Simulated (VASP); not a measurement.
# ZrPbO3 (Cmmm) in VASP: further runs, part 2 of 2

VASP 6.6.1. Earlier steps stand in the parts before.

## (3) Single point, r2SCAN (strain +0.0350 x Voigt [0, 0, 0, 1, 0, 0])

POSCAR

```
ZrPbO3
1.0
    4.1595504344      0.0000000000      0.0000000000
    0.0000000000      4.1595504344      0.0727921326
    0.0000000000      0.0727921326      4.1595504344
Zr Pb O
1 1 3
Direct
    0.0000000000      0.0000000000      0.0000000000
    0.5000000000      0.5000000000      0.5000000000
    0.5000000000      0.0000000000      0.0000000000
    0.0000000000      0.0000000000      0.5000000000
    0.0000000000      0.5000000000      0.0000000000
```

INCAR.step1

```
SYSTEM = ZrPbO3
ALGO = Normal
EDIFF = 1E-4
ENCUT = 520
GGA = PE
ISMEAR = 0
LASPH = .TRUE.
LCHARG = .FALSE.
LREAL = .FALSE.
LWAVE = .TRUE.
NBANDS = 30
NELM = 60
PREC = Accurate
SIGMA = 0.05
```

INCAR.step2

```
SYSTEM = ZrPbO3
ALGO = Normal
EDIFF = 1E-6
ENCUT = 520
ISIF = 2
ISMEAR = 0
ISTART = 1
LASPH = .TRUE.
LCHARG = .TRUE.
LELF = .TRUE.
LMIXTAU = .TRUE.
LREAL = .FALSE.
LVHAR = .TRUE.
LWAVE = .FALSE.
METAGGA = R2SCAN
NBANDS = 30
NELM = 60
PREC = Accurate
SIGMA = 0.05
```

KPOINTS

```
k-points
0
G
  6 6 6
  0 0 0
```

Potentials or basis: VASP PAW PBE potentials, release 64 (Zr_sv, Pb_d, O).

Started as:

```sh
cat potpaw_PBE.64/Zr_sv/POTCAR potpaw_PBE.64/Pb_d/POTCAR potpaw_PBE.64/O/POTCAR > POTCAR
cp INCAR.step1 INCAR
mpirun -np 1 vasp_std > vasp.out
cp INCAR.step2 INCAR
mpirun -np 1 vasp_std > vasp.out
```

OUTCAR:

```text
SYSTEM = ZrPbO3
   EDIFF = 1E-6
   ENCUT = 520
   ISIF = 2
   ISMEAR = 0
   ISTART = 1
   LASPH = .TRUE.
   LREAL = .FALSE.
   METAGGA = R2SCAN
   NELM = 60
   PREC = Accurate

 ion  position               nearest neighbor table
   1  0.000  0.000  0.000-   3 2.08   3 2.08   5 2.08   4 2.08   5 2.08   4 2.08   2 3.56   2 3.56
                             2 3.56   2 3.56   2 3.64   2 3.64   2 3.64   2 3.64
   2  0.500  0.500  0.500-   3 2.89   3 2.89   5 2.94   5 2.94   5 2.94   5 2.94   4 2.94   4 2.94
                             4 2.94   4 2.94   3 2.99   3 2.99   1 3.56   1 3.56   1 3.56   1 3.56
   3  0.500  0.000  0.000-   1 2.08   1 2.08   2 2.89   2 2.89   2 2.99   2 2.99
   4  0.000  0.000  0.500-   1 2.08   1 2.08   2 2.94   2 2.94   2 2.94   2 2.94
   5  0.000  0.500  0.000-   1 2.08   1 2.08   2 2.94   2 2.94   2 2.94   2 2.94

  LATTYP: Found a base centered orthorhombic cell.
 ALAT       =     5.7795490165
 B/A-ratio  =     1.0356234097
 C/A-ratio  =     0.7197015585

  Lattice vectors:

 A1 = (   0.0000000000,  -0.0727921326,  -4.1595504344)
 A2 = (   0.0000000000,   4.1595504344,   0.0727921326)
 A3 = (   4.1595504344,   0.0000000000,   0.0000000000)

Analysis of symmetry for initial positions (statically):
=====================================================================
 Subroutine PRICEL returns:
 Original cell was already a primitive cell.

 Routine SETGRP: Setting up the symmetry group for a
 base centered orthorhombic supercell.

 Subroutine GETGRP returns: Found  8 space group operations
 (whereof  8 operations were pure point group operations)
 out of a pool of  8 trial point group operations.

The static configuration has the point symmetry D_2h.

Analysis of symmetry for dynamics (positions and initial velocities):
=====================================================================
[... 134 lines left out ...]
   IMIX   =      4    mixing-type and parameters
     AMIX     =   0.40;   BMIX     =  1.00
     AMIX_MAG =   1.60;   BMIX_MAG =  1.00
  volume/ion in A,a.u.               =      14.39        97.10
  Fermi-wavevector in a.u.,A,eV,Ry     =   1.389602  2.625966 26.272753  1.930993
  Thomas-Fermi vector in A             =   2.513617
   LORBIT       =      0    0 simple, 1 ext, 2 COOP (PROOUT), +10 PAW based schemes
   METAGGA = R2SCAN    functional components
   LHFCALC =     F    Hartree Fock is set to
   AEXX    =    0.0000 exact exchange contribution
   IVDW    =     0    specifies the selected vdW correction
   LEPSILON=     F    determine dielectric tensor
   LRPA    =     F    only Hartree local field effects (RPA)
 non-spin polarized calculation
 Gauss-broadening in eV      SIGMA  =   0.05
  energy-cutoff  :      520.00
  volume of cell :       71.95
 maximum number of plane-waves:      1952
 NGX is ok and might be reduce to    32
   NGX = 15   NGY = 15   NGZ = 15

 number of electron      44.0000006 magnetization

 Free energy of the ion-electron system (eV)
  ---------------------------------------------------
  ext. energy  EPLUGINS =         0.00000000
  ---------------------------------------------------
  free energy    TOTEN  =      -110.34201583 eV

  energy without entropy =     -110.34201583  energy(sigma->0) =     -110.34201583

 E-fermi :   5.4627     XC(G=0): -11.5822

 val. band max:        5.1530801917   @ k =   0.0000   0.5000   0.5000
 cond. band min:       7.9188358749   @ k =   0.5000   0.0000   0.0000
 fundamental gap:      2.7657556832
 Fermi energy:         5.4626592505

 k-point     1 :       0.0000    0.0000    0.0000
  band No.  band energies     occupation
      1     -43.3119      2.00000
      2     -20.7865      2.00000
      3     -20.7699      2.00000
      4     -20.7507      2.00000
      5     -12.6017      2.00000
      6     -12.1890      2.00000
[... 781 lines left out ...]
     29      15.1989      0.00000
     30      17.5563      0.00000

 [... further k-points ...]

------------------------ aborting loop because EDIFF is reached ----------------------------------------

  FORCE on cell =-STRESS in cart. coord.  units (eV):
  Direction    XX          YY          ZZ          XY          YZ          ZX
  --------------------------------------------------------------------------------------
  -------------------------------------------------------------------------------------
  Total        0.1403398      0.1346573      0.1346573      0.0000000     -1.0982887      0.0000000
  in kB        3.1252528      2.9987085      2.9987085      0.0000000    -24.4579989      0.0000000
  external PRESSURE =       3.0408899 kB  Pullay stress =       0.0000000 kB

 VOLUME and BASIS-vectors are now :
 -----------------------------------------------------------------------------
  energy-cutoff  :      520.00
  volume of cell :       71.95
      direct lattice vectors                 reciprocal lattice vectors
     4.159550434  0.000000000  0.000000000     0.240410596  0.000000000  0.000000000
     0.000000000  4.159550434  0.072792133     0.000000000  0.240484245 -0.004208474
     0.000000000  0.072792133  4.159550434     0.000000000 -0.004208474  0.240484245

 POSITION                                       TOTAL-FORCE (eV/Angst)
 -----------------------------------------------------------------------------------
      0.00000      0.00000      0.00000         0.000000      0.000000      0.000000
      2.07978      2.11617      2.11617         0.000000      0.000000      0.000000
      2.07978      0.00000      0.00000         0.000000     -0.000000     -0.000000
      0.00000      0.03640      2.07978         0.000000      0.000000      0.000000
      0.00000      2.07978      0.03640         0.000000      0.000000      0.000000
 -----------------------------------------------------------------------------------
    total drift:                                0.000000      0.000000     -0.000000

  FREE ENERGIE OF THE ION-ELECTRON SYSTEM (eV)
  ---------------------------------------------------
  free  energy   TOTEN  =      -110.3420158264 eV

  energy  without entropy=     -110.3420158264  energy(sigma->0) =     -110.34201583
```

OUTCAR.step1:

```text
SYSTEM = ZrPbO3
   EDIFF = 1E-4
   ENCUT = 520
   GGA = PE
   ISMEAR = 0
[... 1029 lines left out ...]
      2.07978      2.11617      2.11617         0.000000      0.000000      0.000000
      2.07978      0.00000      0.00000         0.000000      0.000000     -0.000000
      0.00000      0.03640      2.07978         0.000000     -0.000000      0.000000
      0.00000      2.07978      0.03640         0.000000     -0.000000      0.000000
 -----------------------------------------------------------------------------------
    total drift:                                0.000000      0.000000     -0.000000

  FREE ENERGIE OF THE ION-ELECTRON SYSTEM (eV)
  ---------------------------------------------------
  free  energy   TOTEN  =       -39.1616030898 eV

  energy  without entropy=      -39.1616030898  energy(sigma->0) =      -39.16160309
```

Run time: 3.4 min. Hardware: 1 thread of Intel Xeon Platinum 8259CL at 2.50GHz (Skylake/Cascade Lake), shared host; peak memory 0.26 GiB.

Results:

```
Free energy            : -110.3420 eV
Pressure               : 0.3 GPa
Band gap on the k mesh : 2.77 eV (least direct gap 2.83 eV)
```

Caveat: the cell differs from its parent crystal (strain +0.0350 x Voigt [0, 0, 0, 1, 0, 0]); the PAW data sets were made with another functional, which shifts forces and pressure a little; spin-orbit coupling is left out, which moves the levels of the heavy elements. A k mesh can miss the band edges.
